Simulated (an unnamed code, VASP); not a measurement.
# Cross-check of Be16C7 (V_C) between VASP and the unnamed code, part 2 of 2

Wanted: the spread between two codes on one cell, functional and k mesh. The cell is taken from a series of runs on this material, whose earlier steps may have relaxed, scaled, displaced or heated it; both programs get it as it stands.

VASP 6.6.1 and the unnamed code.

So far. Step 2 (VASP: single point, HSE06): The run ends at a pressure of 31.88 GPa, with forces up to 0.091 eV/Å.

In doubt: a hybrid run on one k-point, which bears on gaps, levels and energies.

## Step 3: unnamed code: single point, HSE06

Level of this step: the unnamed code beside VASP: Kohn-Sham DFT, plane waves, HSE06 (unnamed code).

The unnamed code runs on its default PAW (the set named soft_2) files.

The same cell, functional and mesh now go to the unnamed code.

input.yaml reads:

```yaml
crystal:
  checkpoint: "../qm2.relax.run"
  host: checkpoint
total_charge: -2
basis:
  ecutwfc: 420
  xc_grid: 2
hamiltonian:
  xc: hse06
kpoints:
  mp_grid: { grid: [1, 1, 1] }
scf:
  occupations: { method: fixed }
  max_iter: 80
output:
  forces: true
  charged_corrections:
    epsilon: 6.91
    static_epsilon: 13.71
    defect_position: [0.494447, 0.542776, 0.481268]
  eigenvalues: true
  eigenstates: { localisation: true }
  populations: true
checkpoint:
  read: "../qm2.relax.run"
  write: "../qm2.hyb.run"
  compress: false
  write_wavefunctions: false
  write_every: 100000
```

The run is started by

```console
dft run input.yaml --threads 4 --pin off --max-ram 9420MiB --backend cpu --events-out ev --progress --plain --runs-dir out
```

Numbers of over 12 decimals in the logs are rounded to 6 here.

Output:

```text
Warning: checkpoint.read: hamiltonian.xc differs: saved pbe, current hse06; the SCF iterates under this deck's functional from the saved state
crystal.checkpoint: the structure is that of <dir>, a `relax` run, at its step 22: its result, under pbe at a charge of -2 e; 23 atoms read, 0 with a starting moment; this deck's functional is hse06; crystal.structure_sha256 for this input is
exact exchange: scf.exx.singularity resolves to wigner_seitz, which cuts the screened interaction at the faces of the exchange supercell's Wigner-Seitz cell, so that each pair interacts once, at the shortest of its separations (the periodic images that this leaves out come, for a point-like exchange hole, to about 0.551 eV on a filled level). The cut falls within the interaction's reach, and what an exchange supercel [...]
Engine: dft, aarch64-unknown-linux-gnu
Pseudopotentials: kind: paw
Pseudopotential: Be, paw, valence charge 2, recommended cutoff 420 eV (normal), Be.paw
Pseudopotential: C, paw, valence charge 4, recommended cutoff 420 eV (normal), C.paw
Functional definition: HSE06
  parameter a = 0.25
  parameter omega = 0.11/bohr
  exchange = pbe_x - a*pbe_x_sr(omega) + a*exact_x_sr(omega)
  correlation = pbe_c
davidson cushion auto → on  (no smearing: the cushion is to keep the highest requested band from converging to the state above it; pin scf.eigensolver.cushion to override)
Crystal: 23 atoms, lattice volume = 162.185 Å³
Basis set: ecut = 420 eV, 3143 PW (Γ), exchange–correlation on 90×90×90 points (8 copies of the dense FFT grid, shifted against one another)
Bands: 54, of which v1, the nominal top of the filled ones, is band 31 counted from 1 (30 counted from 0)
Symmetry: 1 space group operations
Space group: P1 (ITA 1), of the structure as read, at distance tolerance 5.5e-5 Å
k-points: 1
Non-local potential: Be, projectors of the file, l = 0: 2, l = 1: 2, l = 2: 1
Non-local potential: C, projectors of the file, l = 0: 2, l = 1: 2, l = 2: 1
PAW form: soft (Blöchl's): semilocal exchange-correlation on the pseudo side does not see the compensation charge
PAW frozen core: Be, regenerated for the run's functional, and the local potential with it (the file was generated under x = pbe(κ = 0.804, μ = 0.219515), c = pbe(β = 0.066725))
PAW frozen core: C, regenerated for the run's functional, and the local potential with it (the file was generated under x = pbe(κ = 0.804, μ = 0.219515), c = pbe(β = 0.066725))
PAW one-centre angular grid: Be, 110 points (default); XC on 64 Gauss nodes
PAW one-centre angular grid: C, 110 points (default); XC on 64 Gauss nodes
Initial density: read from a saved state, or passed on in memory by an earlier SCF of this step, an earlier step, the calling program or the single point that the run made first
Initial wavefunctions: pseudopotential atomic-orbital guess
Functional: x = pbe(κ = 0.804, μ = 0.219515), c = pbe(β = 0.066725), warm-up for x = pbe(κ = 0.804, μ = 0.219515) + 0.25 (exact − pbe) at short range (hse, ω = 0.207870 Å⁻¹), c = pbe(β = 0.066725); HSE06 as pw.x's `hse` composes it (authors' and Libxc's form: `xc: wpbeh`)
iter 1 solved again at ethr=1.50e-7 eV; its pass at ethr=1.00e-1 eV (dr2=9.30e-5 eV) is discarded
SCF iter   1: F=—  HF=-3212.849140 eV  |F-HF|=—  |Δ(HF+E_count)|=         —  Δρ=1.41e-4  dr2=2.16e-5  ethr=1.50e-7  ⟨swp⟩=8.0  Hψ=527  notcnv=0
preconditioner: auto → none  [insulator: Δε(μ)=1.138 eV  Ē_g=11.533 eV  n_scr=26 (ndim 8)  ℏωp=23.0 eV  f_vac=0.000]
SCF iter   2: F=-3212.849130 eV  HF=-3212.849132 eV  |F-HF|=2.01e-6  |Δ(HF+E_count)|=   7.43e-6  Δρ=6.07e-5  dr2=3.99e-6  ethr=3.49e-8  ⟨swp⟩=2.0  Hψ=119  notcnv=0
SCF 1 stopped early in 2 iterations: F = -3212.849130 eV  dr2 = 3.99e-6
  greatest PAW one-centre occupation: 0.648 electrons in one spin orbital (limit 2), on the C atom at site 11 (counted from 0), in its partial waves of l = 0
Initial density: handed on by an earlier stage of this run
Initial wavefunctions: those handed on with the density
Functional: x = pbe(κ = 0.804, μ = 0.219515) + 0.25 (exact − pbe) at short range (hse, ω = 0.207870 Å⁻¹), c = pbe(β = 0.066725); HSE06 as pw.x's `hse` composes it (authors' and Libxc's form: `xc: wpbeh`)
Exchange kernel: α = 0.2500, screened, ω = 0.2079 Å⁻¹, Wigner–Seitz truncation, v(0) = 533.0519 eV·Å³, q-mesh 1×1×1, nearest image of the exchange supercell L = 6.12 Å, pair-density grid 24×24×24, without the augmentation charges, whose exchange is taken in its separable form (sized by the pseudopotential files, 36×36×36 at the most)
Frozen-core exchange: fock
SCF iter   1: F=—  HF=-3215.698016 eV  |F-HF|=—  |Δ(HF+E_count)|=         —  Δρ=5.21e-3  dr2=2.95e-2  ethr=6.43e-8  ⟨swp⟩=10.0  Hψ=365  notcnv=0
preconditioner: auto → none  [insulator: Δε(μ)=1.876 eV  Ē_g=13.324 eV  n_scr=26 (ndim 8)  ℏωp=23.0 eV  f_vac=0.000]
SCF iter   2: F=—  HF=-3215.687477 eV  |F-HF|=—  |Δ(HF+E_count)|=   1.05e-2  Δρ=2.50e-3  dr2=6.86e-3  ethr=6.43e-8  ⟨swp⟩=6.0  Hψ=249  notcnv=0
SCF iter   3: F=—  HF=-3215.701505 eV  |F-HF|=—  |Δ(HF+E_count)|=   1.40e-2  Δρ=1.13e-3  dr2=3.43e-3  ethr=6.43e-8  ⟨swp⟩=5.0  Hψ=244  notcnv=0
SCF iter   4: F=—  HF=-3215.700444 eV  |F-HF|=—  |Δ(HF+E_count)|=   1.06e-3  Δρ=2.46e-4  dr2=3.62e-4  ethr=6.43e-8  ⟨swp⟩=5.0  Hψ=229  notcnv=0
[...]
hybrid outer 1: dexx = +1.705e-2 eV, tail = 7.28e-6 eV
Exchange kernel: α = 0.2500, screened, ω = 0.2079 Å⁻¹, Wigner–Seitz truncation, v(0) = 533.0519 eV·Å³, q-mesh 1×1×1, nearest image of the exchange supercell L = 6.12 Å, pair-density grid 24×24×24, without the augmentation charges, whose exchange is taken in its separable form (sized by the pseudopotential files, 36×36×36 at the most)
Frozen-core exchange: fock
SCF iter   1: F=—  HF=-3215.700616 eV  |F-HF|=—  |Δ(HF+E_count)|=         —  Δρ=2.04e-5  dr2=1.02e-6  ethr=5.87e-8  ⟨swp⟩=3.0  Hψ=122  notcnv=0
preconditioner: auto → none  [insulator: Δε(μ)=1.881 eV  Ē_g=13.314 eV  n_scr=26 (ndim 8)  ℏωp=23.0 eV  f_vac=0.000]
iter 2 solved again at ethr=4.45e-11 eV; its pass at ethr=1.19e-9 eV (dr2=2.76e-8 eV) is discarded
SCF iter   2: F=—  HF=-3215.700616 eV  |F-HF|=—  |Δ(HF+E_count)|=   1.98e-7  Δρ=4.60e-6  dr2=8.94e-8  ethr=4.45e-11  ⟨swp⟩=3.0  Hψ=275  notcnv=0
SCF iter   3: F=—  HF=-3215.700616 eV  |F-HF|=—  |Δ(HF+E_count)|=   2.75e-7  Δρ=5.30e-6  dr2=4.94e-8  ethr=4.45e-11  ⟨swp⟩=5.0  Hψ=184  notcnv=0
SCF iter   4: F=—  HF=-3215.700616 eV  |F-HF|=—  |Δ(HF+E_count)|=   1.24e-8  Δρ=1.09e-6  dr2=7.60e-9  ethr=4.45e-11  ⟨swp⟩=3.0  Hψ=139  notcnv=0
SCF iter   5: F=-3215.700616 eV  HF=-3215.700616 eV  |F-HF|=3.51e-9  |Δ(HF+E_count)|=   2.10e-8  Δρ=1.42e-6  dr2=6.18e-9  ethr=1.94e-12  ⟨swp⟩=6.0  Hψ=189  notcnv=0
SCF 3 converged in 5 iterations: F = -3215.700616 eV  dr2 = 6.18e-9
  Residual-converged pass: ⟨swp⟩=2.0  Hψ=76  notcnv=0  max |occ|·‖R‖ = 1.2e-6 eV (tolerance 1.5e-6 eV)  dr2=6.18e-9  dr2_onsite=3.16e-11  max |Δocc| = 0.0e0
hybrid outer 2: dexx = +3.911e-7 eV, tail = 1.25e-8 eV, Δε = 6.63e-4 eV (about 3.72e-5 eV left of the loop's levels), ΔF = 2.14e-3 eV/Å (tail 3.36e-4)
WARN: the filled states extend beyond the cell (their overlap across the Brillouin zone is 0.001, against 0 in a metal and nearly 1 for localised states). With one k-point a hybrid's gap, moments and forces can then be wrong. Use a denser k-mesh, or a larger cell for a defect
hybrid SCF converged: 2 outer / 12 inner (+2 warm-up), last move |dexx| = 3.91e-7 eV, tail = 1.25e-8 eV
Stability not checked: this state was not tested for a lower state beside it, because the functional holds exact exchange (a hybrid, or Hartree-Fock), whose exchange loop this test does not read (fock_operator; see scf.lower_state_search)
Free energy (F): -3215.700616 eV
Frozen-core exchange: fock
Harris-Foulkes:  -3215.700616 eV  (|F-HF|=3.51e-9)
Internal energy: -3215.700616 eV  (E = F + TS)
E sigma→0 (E₀):  -3215.700616 eV
Fermi energy:    9.024758 eV
--- Per-component energies (eV) ---
  E_band       = 121.565786
  E_kinetic    = 1059.787359
  E_local      = -853.728186  (includes V_loc(G=0)·N_el)
  E_nonlocal   = 257.951908
  E_hartree    = 300.681734
  E_xc         = -565.344862
  E_vxc        = -647.806745  (∫ρ·V_xc dr)
  E_exx        = -113.917723  (= α·E_x^exact, valence–valence)
  E_paw        = -1664.999952  (= ΣΔE_a)
  E_vpaw       = -68.166545  (= ΣTr[D̂ρ^β])
  E_aug_tail   = 0.000047  (compensation charges beyond the density's cutoff)
  E_ewald      = -1635.873339
  E_core_change = -0.257602  (= ΣΔE_core)
  E_smearing   = -0.000000  (= −TS)
  E_closure    = -0.000000  (closes the sum)
  E_deformation_potential = -37.740857  (in the stress; not in F)
  Σ components = -3215.700616   (vs F -3215.700616, Δ=-4.55e-13)
--- Forces (eV/Å), atoms counted from 1 ---
  atom   1  Be    -0.01699673    -0.06991377    -0.02599999
  atom   2  Be    -0.04688832    -0.07792044    -0.06570871
  atom   3  C      0.00981085     0.06655197    -0.07854561
  atom   4  Be     0.01702932     0.07975777    -0.10196785
  atom   5  Be     0.04982596     0.06554361    -0.02756409
  atom   6  C     -0.04041922    -0.03708201     0.04201044
  atom   7  Be     0.07215828    -0.00013993     0.03493682
  atom   8  Be    -0.00080669    -0.00563872     0.06289713
  atom   9  C      0.01460996     0.01931833    -0.00473807
  atom  10  Be    -0.03935529    -0.03310855     0.04694292
  atom  11  Be     0.01903953    -0.04459394    -0.00650390
  atom  12  C      0.01479107    -0.01524726     0.00750778
  atom  13  Be    -0.05989490     0.01187868     0.05061136
  atom  14  Be    -0.01125631    -0.05009443    -0.00629622
  atom  15  C      0.00156542    -0.04739247     0.01166433
  atom  16  Be    -0.03757202     0.09815986     0.01673003
  atom  17  Be    -0.03260488     0.00552828     0.02344070
  atom  18  C      0.00805108     0.02177164     0.01464669
  atom  19  Be    -0.04093257     0.03887995    -0.06508644
  atom  20  Be    -0.01230138    -0.01154232     0.04344135
  atom  21  C      0.02246753    -0.03334229     0.00086529
  atom  22  Be     0.05691641    -0.03062294    -0.01774614
  atom  23  Be     0.05276767     0.04929534     0.04445938
  max |Σ_I F_I| component: 4.63e-5 eV/Å
--- Charged-cell corrections in eV (Makov–Payne, q = -2.000 e, ε = 6.910 of the electrons, 13.710 with the ions) ---
  F (periodic)     = -3215.700616  (uncorrected; the corrections below are reported, never added to it)
  E_corr1          = +2.207360  (monopole, q²α_M/2εL)
  F Makov-Payne    = n/a  (the rows are of the electrons' constant alone; dft place-levels tells what screens the charge)
  no potential alignment in this run, which stands beside a crystal: run the host's input off dft write-host-input, and read the two finished runs by dft place-levels (neither reads a slab, a wire or a sheet, whose cell leaves a vacuum)
--- Band table (eV) ---
  k-point 0: bands = [... 27 lower, 6.9129, 7.4028, 8.4016, 9.0248, 10.9061, 12.3506, 12.8728, 13.2406, ... 19 higher]
--- Löwdin populations: 23 sites ---
  site symbol       q [e]
     0     Be      0.6388
     1     Be      0.6439
     2      C      6.3746
     3     Be      0.9690
     4     Be      0.5683
     5      C      6.3714
     6     Be      0.6372
     7     Be      0.6527
     8      C      6.3287
     9     Be      0.6083
    10     Be      0.6352
    11      C      6.3605
    12     Be      0.7393
    13     Be      0.6277
    14      C      6.3443
    15     Be      0.6243
    16     Be      0.6220
    17      C      6.3488
    18     Be      0.6335
    19     Be      0.5889
    20      C      6.3349
    21     Be      0.5894
    22     Be      0.8424
  spilling = 0.111549 (of n_electrons = 62.000000)
```

Elapsed: 3.4 s, on 4 threads of Arm Neoverse V1, shared host; peak memory 0.4 GiB.

## Step 4: Side by side

Known differences besides the potentials themselves: exact exchange at q = 0 is treated differently, which shows on coarse meshes; VASP keeps PBE cores, the unnamed code makes them for the functional; fixed occupations in the unnamed code, narrow Gaussian smearing in VASP; the cutoff is 420 eV in the unnamed code and 520 eV in VASP (PREC = Accurate, projectors in real space); VASP takes a coarser grid for exact exchange (PRECFOCK = Fast). Total energies have different zeros and are not compared.

The two programs side by side:

| quantity | unnamed code | VASP | difference |
| --- | --- | --- | --- |
| gap on the k mesh (eV) | 1.881 | 2.127 | -0.246 |

Forces on 8 of the 23 atoms, those with the largest forces and the largest differences (eV/Å; atoms numbered as in POSCAR):

| atom | unnamed code x, y, z | VASP x, y, z |
| --- | --- | --- |
| Be1 | -0.017, -0.070, -0.026 | -0.005, -0.041, -0.015 |
| Be2 | -0.047, -0.078, -0.066 | -0.043, -0.057, -0.040 |
| Be3 | 0.017, 0.080, -0.102 | 0.013, 0.046, -0.077 |
| Be4 | 0.050, 0.066, -0.028 | 0.045, 0.047, -0.021 |
| Be11 | -0.038, 0.098, 0.017 | -0.019, 0.077, 0.020 |
| Be13 | -0.041, 0.039, -0.065 | -0.038, 0.033, -0.047 |
| Be16 | 0.053, 0.049, 0.044 | 0.044, 0.033, 0.023 |
| C17 | 0.010, 0.067, -0.079 | 0.009, 0.054, -0.059 |

The forces differ by 13 meV/Å r.m.s., which is 43.1 % of the r.m.s. force of 0.031 eV/Å (both taken over all components). A gap on the mesh is an upper bound, since the band edges may lie between its points. The cell carries a charge of -2 e against a uniform background, so its pressure also hangs on how the neutralising background is counted, and in a defect's cell a gap may be the spacing between its levels.

## Step 5: Summary of results

| Property | Result |
| --- | --- |
| r.m.s. force difference (single point, HSE06) | 13 meV/Å |
| difference in gap on the k mesh (single point, HSE06) | -0.25 eV |

What this shows: The difference in gap on the k mesh is -0.25 eV (single point, HSE06), beyond the 0.08 eV picked in this series as the mark of a large difference. By the marks of this series, far apart in the single point, HSE06 pair: the r.m.s. force difference, 13 meV/Å and the difference in gap on the k mesh, -0.25 eV. What causes the difference of the single point, HSE06 pair stays open here. Such differences can come from data sets, numerical settings and the points named under the comparisons, not from the functional's error against experiment.

[Lines on the potential files, build, host, timing and source positions are cut from VASP's logs without a mark.]

[Logs are printed without paths, hosts, clocks, repeated set-up lines and the standing remarks that a program may print on its own settings, such as how far it seeks lower states.]

[Hosts, paths, dates, database ids (printed as entryN), source tags and the programs' standing remarks are cut or masked in the printed files.]

[VASP runs that did not converge can be left out without a line of their own.]
